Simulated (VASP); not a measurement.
# CaSn2Ir (Cmcm) in VASP: single point with PBEsol

Aim: the single point of CaSn2Ir with PBEsol.

All numbers are computed with VASP 6.6.1; they aren't measurements. Logs are shortened: lines on timing, memory, paths and dates and some standing lists are left out, and cuts for length are marked.

## Step 1: The cell of the first run

It takes space group Cmcm (No. 63, orthorhombic). The conventional cell has a = 4.207 Å, b = 10.430 Å, c = 7.201 Å, α = 90.00°, β = 90.00°, γ = 90.00°. Ca (site symmetry m2m) has 5 Ir at 2.88 to 3.90 Å and 10 Sn at 3.12 to 3.39 Å and 2 Ca at 3.86 Å within 3.9 Å. Sn (site symmetry m) has 3 Ir at 2.62 to 2.64 Å and 4 Sn at 2.92 to 3.12 Å and 5 Ca at 3.12 to 3.39 Å within 3.5 Å. Ir (site symmetry m2m) has 6 Sn at 2.62 to 2.64 Å and 3 Ca at 2.88 to 3.14 Å within 3.5 Å.

## Step 2: Single point, PBEsol (Rh replaced by Ir, lengths x 0.999, strained)

The input, INCAR:

```
SYSTEM = CaSn2Ir
ALGO = Fast ; EDIFF = 1E-7
ENCUT = 520 ; GGA = PS
ISIF = 2 ; ISMEAR = 0
LASPH = .True. ; LCHARG = .True.
LELF = .True. ; LREAL = .False.
LVHAR = .True. ; LWAVE = .False.
NBANDS = 57 ; NELM = 100
PREC = Accurate ; SIGMA = 0.1
```

The input, KPOINTS:

```
k-points
0
Gamma
  6 6 4
  0 0 0
```

The input, POSCAR:

```
CaSn2Ir
1.0
    2.1035664685     -5.2149063442      0.0000000000
    2.1035664685      5.2149063442      0.0000000000
    0.0000000000      0.0000000000      7.2014083329
Ca Sn Ir
2 4 2
Direct
    0.9336319300      0.0663680700      0.7500000000
    0.0663680700      0.9336319300      0.2500000000
    0.6461382900      0.3538617100      0.9523986200
    0.3538617100      0.6461382900      0.0476013800
    0.3538617100      0.6461382900      0.4523986200
    0.6461382900      0.3538617100      0.5476013800
    0.2095994450      0.7904005550      0.7500000000
    0.7904005550      0.2095994450      0.2500000000
```

Potentials or basis: VASP PAW PBE potentials, release 64 (Ca_sv, Sn_d, Ir).

On the command line:

```console
> cat potpaw_PBE.64/Ca_sv/POTCAR potpaw_PBE.64/Sn_d/POTCAR potpaw_PBE.64/Ir/POTCAR > POTCAR
> mpirun -np 1 vasp_std > vasp.out
```

OUTCAR:

```text
SYSTEM = CaSn2Ir
   EDIFF = 1E-7
   ENCUT = 520
   GGA = PS
   ISIF = 2
   ISMEAR = 0
   LASPH = .True.
   LREAL = .False.
   NELM = 100
   PREC = Accurate

 ion  position               nearest neighbor table
   1  0.934  0.066  0.750-   7 2.88   5 3.12   4 3.12   4 3.12   5 3.12   7 3.14   7 3.14   3 3.33
                             6 3.33   6 3.39   3 3.39   6 3.39   3 3.39
   2  0.066  0.934  0.250-   8 2.88   6 3.12   3 3.12   3 3.12   6 3.12   8 3.14   8 3.14   4 3.33
                             5 3.33   4 3.39   5 3.39   4 3.39   5 3.39
   3  0.646  0.354  0.952-   8 2.62   7 2.64   7 2.64   6 2.92   4 3.10   4 3.10   2 3.12   2 3.12
                             4 3.12   1 3.33   1 3.39   1 3.39
   4  0.354  0.646  0.048-   7 2.62   8 2.64   8 2.64   5 2.92   3 3.10   3 3.10   1 3.12   1 3.12
                             3 3.12   2 3.33   2 3.39   2 3.39
   5  0.354  0.646  0.452-   7 2.62   8 2.64   8 2.64   4 2.92   6 3.10   6 3.10   1 3.12   1 3.12
                             6 3.12   2 3.33   2 3.39   2 3.39
   6  0.646  0.354  0.548-   8 2.62   7 2.64   7 2.64   3 2.92   5 3.10   5 3.10   2 3.12   2 3.12
                             5 3.12   1 3.33   1 3.39   1 3.39
   7  0.210  0.790  0.750-   4 2.62   5 2.62   3 2.64   6 2.64   3 2.64   6 2.64   1 2.88   1 3.14
                             1 3.14
   8  0.790  0.210  0.250-   3 2.62   6 2.62   4 2.64   5 2.64   4 2.64   5 2.64   2 2.88   2 3.14
                             2 3.14

  LATTYP: Found a base centered orthorhombic cell.
 ALAT       =     4.2071329370
 B/A-ratio  =     2.4790784709
 C/A-ratio  =     1.7117139964

  Lattice vectors:

 A1 = (   2.1035664685,  -5.2149063442,   0.0000000000)
 A2 = (   2.1035664685,   5.2149063442,   0.0000000000)
 A3 = (   0.0000000000,   0.0000000000,   7.2014083329)

Analysis of symmetry for initial positions (statically):
=====================================================================
 Subroutine PRICEL returns:
 Original cell was already a primitive cell.

 Routine SETGRP: Setting up the symmetry group for a
 base centered orthorhombic supercell.

 Subroutine GETGRP returns: Found  8 space group operations
 (whereof  4 operations were pure point group operations)
 out of a pool of  8 trial point group operations.

The static configuration has the point symmetry C_2h.
 The point group associated with its full space group is D_2h.

Analysis of symmetry for dynamics (positions and initial velocities):
=====================================================================
 Subroutine PRICEL returns:
 Original cell was already a primitive cell.

 Routine SETGRP: Setting up the symmetry group for a
 base centered orthorhombic supercell.

 Subroutine GETGRP returns: Found  8 space group operations
 (whereof  4 operations were pure point group operations)
 out of a pool of  8 trial point group operations.

The dynamic configuration has the point symmetry C_2h.
 The point group associated with its full space group is D_2h.

 Subroutine INISYM returns: Found  8 space group operations
 (whereof  4 operations are pure point group operations),
 and found     1 'primitive' translations

----------------------------------------------------------------------------------------

                                     Primitive cell

  volume of cell :     157.9975

  direct lattice vectors                    reciprocal lattice vectors
     2.103566468 -5.214906344  0.000000000     0.237691562 -0.095878999  0.000000000
     2.103566468  5.214906344  0.000000000     0.237691562  0.095878999  0.000000000
     0.000000000  0.000000000  7.201408333     0.000000000  0.000000000  0.138861727

  length of vectors
     5.623187714  5.623187714  7.201408333     0.256300724  0.256300724  0.138861727

  position of ions in fractional coordinates (direct lattice)
     0.933631930  0.066368070  0.750000000
     0.066368070  0.933631930  0.250000000
     0.646138290  0.353861710  0.952398620
     0.353861710  0.646138290  0.047601380
     0.353861710  0.646138290  0.452398620
     0.646138290  0.353861710  0.547601380
     0.209599445  0.790400555  0.750000000
     0.790400555  0.209599445  0.250000000

  ion indices of the primitive-cell ions
   primitive index   ion index
                 1           1
                 2           2
                 3           3
                 4           4
                 5           5
                 6           6
                 7           7
                 8           8

----------------------------------------------------------------------------------------

 KPOINTS: k-points

Automatic generation of k-mesh.
 Grid dimensions read from file:
 generate k-points for:    6    6    4

 Generating k-lattice:

  Cartesian coordinates                     Fractional coordinates (reciprocal lattice)
     0.039615260 -0.015979833  0.000000000     0.166666667  0.000000000  0.000000000
     0.039615260  0.015979833  0.000000000     0.000000000  0.166666667  0.000000000
     0.000000000  0.000000000  0.034715432     0.000000000  0.000000000  0.250000000

  Length of vectors
     0.042716787  0.042716787  0.034715432

  Shift w.r.t. Gamma in fractional coordinates (k-lattice)
     0.000000000  0.000000000  0.000000000

 Subroutine IBZKPT returns following result:
 ===========================================

 Found     39 irreducible k-points:

 Following reciprocal coordinates:
            Coordinates               Weight
  0.000000  0.000000  0.000000      1.000000
  0.166667  0.000000  0.000000      4.000000
  0.333333  0.000000  0.000000      4.000000
  0.500000 -0.000000  0.000000      2.000000
  0.166667  0.166667  0.000000      2.000000
  0.333333  0.166667  0.000000      4.000000
[... 16 lines left out ...]
  0.333333  0.333333  0.250000      4.000000
  0.500000  0.333333  0.250000      8.000000
 [... further k-points ...]
   k-points           NKPTS =     39   k-points in BZ     NKDIM =     39   number of bands    NBANDS=     57
   number of dos      NEDOS =    301   number of ions     NIONS =      8
   total plane-waves  NPLWV =  95256
   dimension x,y,z NGX =    42 NGY =   42 NGZ =   54
   dimension x,y,z NGXF=    84 NGYF=   84 NGZF=  108
   ions per type =               2   4   2
   NGX,Y,Z   is equivalent  to a cutoff of  12.42, 12.42, 12.47 a.u.
   NGXF,Y,Z  is equivalent  to a cutoff of  24.83, 24.83, 24.93 a.u.
 SYSTEM =  CaSn2Ir
   PREC   = accura    normal or accurate (medium, high low for compatibility)
   ISTART =      0    job   : 0-new  1-cont  2-samecut
   ICHARG =      2    charge: 1-file 2-atom 10-const
   ISPIN  =      1    spin polarized calculation?
   LNONCOLLINEAR =      F non collinear calculations
   LSORBIT =      F    spin-orbit coupling
   LASPH  =      T    aspherical Exc in radial PAW
   ENCUT  =  520.0 eV  38.22 Ry    6.18 a.u.  10.46 10.46 13.39*2*pi/ulx,y,z
   NELM   =    100;   NELMIN=  2; NELMDL= -5     # of ELM steps
   EDIFF  = 0.1E-06   stopping-criterion for ELM
   LREAL  =      F    real-space projection
   EDIFFG = 0.1E-05   stopping-criterion for IOM
   NSW    =      0    number of steps for IOM
   IBRION =     -1    ionic relax: 0-MD 1-quasi-New 2-CG
   NFREE  =      0    steps in history (QN), initial steepest desc. (CG)
   ISIF   =      2    stress and relaxation
   ISYM   =      2    0-nonsym 1-usesym 2-fastsym
   POTIM  = 0.5000    time-step for ionic-motion
   TEBEG  =    0.0;   TEEND  =   0.0 temperature during run
   PSTRESS=    0.0 pullay stress
   NELECT =      94.0000    total number of electrons
   NUPDOWN=      -1.0000    fix difference up-down
   EMIN   =  10.00;   EMAX   =-10.00  energy-range for DOS
   EFERMI =   0.00;   METHOD = LEGACY
   ISMEAR =     0;   SIGMA  =   0.10  broadening in eV -4-tet -1-fermi 0-gaus
   EFERMI_NEDOS =   21; number of points for ismear=-14 and -15
   IALGO  =     68    algorithm
   IMIX   =      4    mixing-type and parameters
     AMIX     =   0.40;   BMIX     =  1.00
     AMIX_MAG =   1.60;   BMIX_MAG =  1.00
  volume/ion in A,a.u.               =      19.75       133.28
  Fermi-wavevector in a.u.,A,eV,Ry     =   1.376895  2.601954 25.794455  1.895839
  Thomas-Fermi vector in A             =   2.502098
   LORBIT       =      0    0 simple, 1 ext, 2 COOP (PROOUT), +10 PAW based schemes
   GGA     = PS    functional components
   LHFCALC =     F    Hartree Fock is set to
   AEXX    =    0.0000 exact exchange contribution
   IVDW    =     0    specifies the selected vdW correction
   LEPSILON=     F    determine dielectric tensor
   LRPA    =     F    only Hartree local field effects (RPA)
 non-spin polarized calculation
 RMM-DIIS sequential band-by-band and
 Gauss-broadening in eV      SIGMA  =   0.10
  energy-cutoff  :      520.00
  volume of cell :      158.00
 maximum number of plane-waves:      4276
 NGX is ok and might be reduce to    42
   NGX = 21   NGY = 21   NGZ = 27

 number of electron      94.0000016 magnetization

 Free energy of the ion-electron system (eV)
  ---------------------------------------------------
  ext. energy  EPLUGINS =         0.00000000
  ---------------------------------------------------
  free energy    TOTEN  =       -45.12548979 eV

  energy without entropy =      -45.11051589  energy(sigma->0) =      -45.11800284

 E-fermi :   9.0516     XC(G=0): -11.6214

 val. band max:        9.0513829918   @ k =   0.5000   0.1667   0.2500
 cond. band min:       9.0734475815   @ k =  -0.3333   0.1667   0.5000
 fundamental gap:      0.0220645896
 Fermi energy:         9.0515937126

 k-point     1 :       0.0000    0.0000    0.0000
  band No.  band energies     occupation
      1     -31.3919      2.00000
      2     -31.3849      2.00000
      3     -12.7244      2.00000
      4     -12.6965      2.00000
      5     -12.6961      2.00000
      6     -12.6772      2.00000
[... 49 lines left out ...]
     56      13.2803      0.00000
     57      13.3605      0.00000

 k-point     2 :       0.1667    0.0000    0.0000
  band No.  band energies     occupation
      1     -31.3912      2.00000
      2     -31.3843      2.00000
      3     -12.7447      2.00000
      4     -12.7155      2.00000
      5     -12.6951      2.00000
      6     -12.6804      2.00000
[... 1314 lines left out ...]
      1     -31.3897      2.00000
      2     -31.3849      2.00000
      3     -12.7500      2.00000
      4     -12.7109      2.00000
      5     -12.6829      2.00000
      6     -12.6701      2.00000
[... 49 lines left out ...]
     56      12.6310      0.00000
     57      12.8795      0.00000

 [... further k-points ...]

------------------------ aborting loop because EDIFF is reached ----------------------------------------

  FORCE on cell =-STRESS in cart. coord.  units (eV):
  Direction    XX          YY          ZZ          XY          YZ          ZX
  --------------------------------------------------------------------------------------
  -------------------------------------------------------------------------------------
  Total       14.2541288     11.5634110     14.5333758      0.0000000      0.0000000      0.0000000
  in kB      144.5443356    117.2590470    147.3760456      0.0000000      0.0000000      0.0000000
  external PRESSURE =     136.3931427 kB  Pullay stress =       0.0000000 kB

 VOLUME and BASIS-vectors are now :
 -----------------------------------------------------------------------------
  energy-cutoff  :      520.00
  volume of cell :      158.00
      direct lattice vectors                 reciprocal lattice vectors
     2.103566468 -5.214906344  0.000000000     0.237691562 -0.095878999  0.000000000
     2.103566468  5.214906344  0.000000000     0.237691562  0.095878999  0.000000000
     0.000000000  0.000000000  7.201408333     0.000000000  0.000000000  0.138861727

 POSITION                                       TOTAL-FORCE (eV/Angst)
 -----------------------------------------------------------------------------------
      2.10357     -4.52270      5.40106         0.000000      0.126305     -0.000000
      2.10357      4.52270      1.80035         0.000000     -0.126305      0.000000
      2.10357     -1.52419      6.85861         0.000000      0.929408      0.349010
      2.10357      1.52419      0.34280         0.000000     -0.929408     -0.349010
      2.10357      1.52419      3.25791         0.000000     -0.929408      0.349010
      2.10357     -1.52419      3.94350         0.000000      0.929408     -0.349010
      2.10357      3.02882      5.40106         0.000000     -0.050916      0.000000
      2.10357     -3.02882      1.80035         0.000000      0.050916     -0.000000
 -----------------------------------------------------------------------------------
    total drift:                                0.000000     -0.000000      0.000000

  FREE ENERGIE OF THE ION-ELECTRON SYSTEM (eV)
  ---------------------------------------------------
  free  energy   TOTEN  =       -45.1254897876 eV

  energy  without entropy=      -45.1105158949  energy(sigma->0) =      -45.11800284
```

It took 20 min on 1 thread of AMD EPYC 7R13 (Zen 3), shared host; peak memory 0.47 GiB.

Results:

```yaml
Free_energy: -45.1255 eV
Pressure: 13.6 GPa
Largest_force: 0.993 eV/Å
Band_gap_on_the_k_mesh: zero (bands 47 and 48 overlap by 2.58 eV)
```

Forces in eV/Å, atoms in the order of the input:
```
Ca   0.000  0.126  0.000
Ca   0.000 -0.126  0.000
Sn   0.000  0.929  0.349
Sn   0.000 -0.929 -0.349
Sn   0.000 -0.929  0.349
Sn   0.000  0.929 -0.349
Ir   0.000 -0.051  0.000
Ir   0.000  0.051  0.000
```

Caveat: the cell differs from its parent crystal (Rh replaced by Ir, lengths x 0.999, strained); the cell stands under pressure; the PAW data sets were made with another functional, which shifts forces and pressure a little; spin-orbit coupling is left out, which moves the levels of the heavy elements.

The gap in the log of VASP goes by the Fermi energy; the results here count the filled bands.